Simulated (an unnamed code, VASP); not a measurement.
# Cross-check of HfN between VASP and the unnamed code, part 2 of 2

Wanted: the spread between two codes on one cell, functional and k mesh. The cell is taken from a series of runs on this material, whose earlier steps may have relaxed, scaled, displaced or heated it; both programs get it as it stands.

VASP 6.6.1 and the unnamed code.

So far: Set-up; the unnamed code: zone-centre phonons, LDA; VASP: zone-centre phonons, LDA.

### Step 3. VASP: zone-centre phonons, LDA (continued)

Level of this step: LDA; plane waves and PAW (N, Hf_pv) (VASP).

Numbers of over 12 decimals in the logs are rounded to 6 here.

Parts of OUTCAR (step 3):

```text
ion  position               nearest neighbor table
   1  0.500  0.500  0.500-   2 2.24   2 2.24   2 2.24   2 2.24   2 2.24   2 2.24
   2  0.000  0.000  0.000-   1 2.24   1 2.24   1 2.24   1 2.24   1 2.24   1 2.24

  LATTYP: Found a trigonal (rhomboedric) cell.
 ALAT       =     3.1515432290
 COS(alpha) =     0.4873871673

 Subroutine GETGRP returns: Found 12 space group operations
 (whereof 12 operations were pure point group operations)

The static configuration has the point symmetry D_3d.

 Found    417 irreducible k-points:

   k-points           NKPTS =    417   k-points in BZ     NKDIM =    417   number of bands    NBANDS=     13

   dimension x,y,z NGX =    28 NGY =   28 NGZ =   28
   dimension x,y,z NGXF=    56 NGYF=   56 NGZF=   56

   ENCUT  =  600.0 eV  44.10 Ry    6.64 a.u.   6.29  6.29  6.29*2*pi/ulx,y,z

   NELECT =      15.0000    total number of electrons

 k-points in reciprocal lattice and weights: Automatic mesh
   0.00000000  0.00000000  0.00000000       0.000
   0.06250000  0.00000000 -0.00000000       0.001
   0.12500000  0.00000000 -0.00000000       0.001
   0.18750000 -0.00000000 -0.00000000       0.001
   0.25000000  0.00000000 -0.00000000       0.001
   0.31250000  0.00000000 -0.00000000       0.001
   0.37500000 -0.00000000 -0.00000000       0.001
   0.43750000  0.00000000  0.00000000       0.001
   0.50000000  0.00000000 -0.00000000       0.001
[...]
-0.43750000  0.50000000  0.43750000       0.001
   0.50000000  0.50000000  0.50000000       0.000

 average (electrostatic) potential at core
       1 -61.1274       2 -34.6948

  Total       -0.6441418     -0.6441418     -0.6441418      0.2324268      0.2324268      0.2324268
  in kB      -45.7692751    -45.7692751    -45.7692751     16.5150072     16.5150072     16.5150072
  external PRESSURE =     -45.7692751 kB  Pullay stress =       0.0000000 kB

  energy-cutoff  :      600.00
  volume of cell :       22.55
      direct lattice vectors                 reciprocal lattice vectors
    -0.028020442  2.228389506  2.228389506    -0.220188949  0.222992930  0.222992930
     2.228389506 -0.028020442  2.228389506     0.222992930 -0.220188949  0.222992930
     2.228389506  2.228389506 -0.028020442     0.222992930  0.222992930 -0.220188949

 POSITION                                       TOTAL-FORCE (eV/Angst)
 -----------------------------------------------------------------------------------
      2.21438      2.21438      2.21438        -0.000000     -0.000000      0.000000
      0.00000      0.00000      0.00000         0.000000      0.000000     -0.000000
 -----------------------------------------------------------------------------------
    total drift:                                0.000000      0.000000      0.000000

 Eigenvectors and eigenvalues of the dynamical matrix
 ----------------------------------------------------

   1 f  =   15.270489 THz    95.947312 2PiTHz  509.368683 cm-1    63.153639 meV
             X         Y         Z           dx          dy          dz
      2.214379  2.214379  2.214379     0.555956    0.555956    0.555956
      0.000000  0.000000  0.000000    -0.155711   -0.155711   -0.155711

   2 f  =   15.170599 THz    95.319683 2PiTHz  506.036706 cm-1    62.740527 meV
             X         Y         Z           dx          dy          dz
      2.214379  2.214379  2.214379    -0.680898    0.680898   -0.000000
      0.000000  0.000000  0.000000     0.190730   -0.190730    0.000000

   3 f  =   15.170599 THz    95.319683 2PiTHz  506.036706 cm-1    62.740527 meV
             X         Y         Z           dx          dy          dz
      2.214379  2.214379  2.214379     0.393117    0.393117   -0.786233
      0.000000  0.000000  0.000000    -0.110118   -0.110118    0.220236

   4 f/i=    0.000042 THz     0.000267 2PiTHz    0.001416 cm-1     0.000176 meV
             X         Y         Z           dx          dy          dz
      2.214379  2.214379  2.214379     0.155711    0.155711    0.155711
      0.000000  0.000000  0.000000     0.555956    0.555956    0.555956

   5 f/i=    0.000577 THz     0.003626 2PiTHz    0.019247 cm-1     0.002386 meV
             X         Y         Z           dx          dy          dz
      2.214379  2.214379  2.214379    -0.189711    0.191732   -0.002020
      0.000000  0.000000  0.000000    -0.677263    0.684476   -0.007213

   6 f/i=    0.000577 THz     0.003626 2PiTHz    0.019247 cm-1     0.002386 meV
             X         Y         Z           dx          dy          dz
      2.214379  2.214379  2.214379     0.111863    0.108364   -0.220226
      0.000000  0.000000  0.000000     0.399346    0.386854   -0.786200

 ELASTIC MODULI CONTR FROM IONIC RELAXATION (kBar)
 Direction    XX          YY          ZZ          XY          YZ          ZX
 --------------------------------------------------------------------------------
 XX           0.0000      0.0000      0.0000      0.0000      0.0000      0.0000
 YY           0.0000      0.0000      0.0000      0.0000      0.0000      0.0000
 ZZ           0.0000      0.0000      0.0000      0.0000      0.0000      0.0000
 XY           0.0000      0.0000      0.0000      0.0000      0.0000      0.0000
 YZ           0.0000      0.0000      0.0000      0.0000      0.0000      0.0000
 ZX           0.0000      0.0000      0.0000      0.0000      0.0000      0.0000
 --------------------------------------------------------------------------------
```

Harder data sets than Hf_pv exist (the GW ones), and pressures, volumes and forces can shift noticeably with them.

### Step 4. Differences

Known differences besides the potentials themselves: the two LDA forms differ slightly; the data sets hold 31 valence electrons in the unnamed code (on its PAW soft_1 files) and 15 in VASP; the cutoff is 420 eV in the unnamed code and 600 eV in VASP; VASP's log shows a relativistic correction to its local exchange, the unnamed code's none. Total energies have different zeros and are not compared.

The two programs side by side:

| quantity | unnamed code | VASP | difference |
| --- | --- | --- | --- |
| optical mode 1 to 2 (cm⁻¹) | 502.5 | 506.0 | -0.70 % |
| optical mode 3 (cm⁻¹) | 506.6 | 509.4 | -0.55 % |

Modes are paired by rising frequency, not by their patterns, so a pair may set unlike modes beside each other; they are those without the splitting of longitudinal modes.

### Step 5. What came out

- r.m.s. difference of the optical zone-centre modes, each program's sorted by frequency (zone-centre phonons, LDA): 3.3 cm⁻¹
- difference in optical mode 1 to 2 (zone-centre phonons, LDA): -0.7 %

**Reading.** The r.m.s. difference of the optical zone-centre modes, each program's sorted by frequency is 3.3 cm⁻¹ (zone-centre phonons, LDA). The data sets hold unlike numbers of valence electrons (31 in the unnamed code and 15 in VASP), so part of the differences may come from the potentials. Among the rows given in per cent, the largest difference of the zone-centre phonons, LDA pair is in optical mode 1 to 2, -0.7 %. Such differences can come from data sets, numerical settings and the points named under the comparisons, not from the functional's error against experiment.

Measured cost of the runs behind these results (DFPT phonons, LDA, HfN, 2 atoms, k-mesh 16×16×16), on shared hosts:

| program | cutoff | hardware | wall time |
| --- | --- | --- | --- |
| VASP | 600 eV | 2 MPI ranks of Intel Xeon 6975P-C (Granite Rapids) | not given |
| unnamed code | 420 eV | 4 threads of Intel Xeon at 2.50GHz (Skylake/Cascade Lake) | 92 s |

[Lines on the potential files, build, host, timing and source positions are cut from VASP's logs without a mark.]

[Logs are printed without paths, hosts, clocks, repeated set-up lines and the standing remarks that a program may print on its own settings, such as how far it seeks lower states.]

[Hosts, paths, dates, database ids (printed as entryN), source tags and the programs' standing remarks are cut or masked in the printed files.]

[VASP runs that did not converge can be left out without a line of their own.]
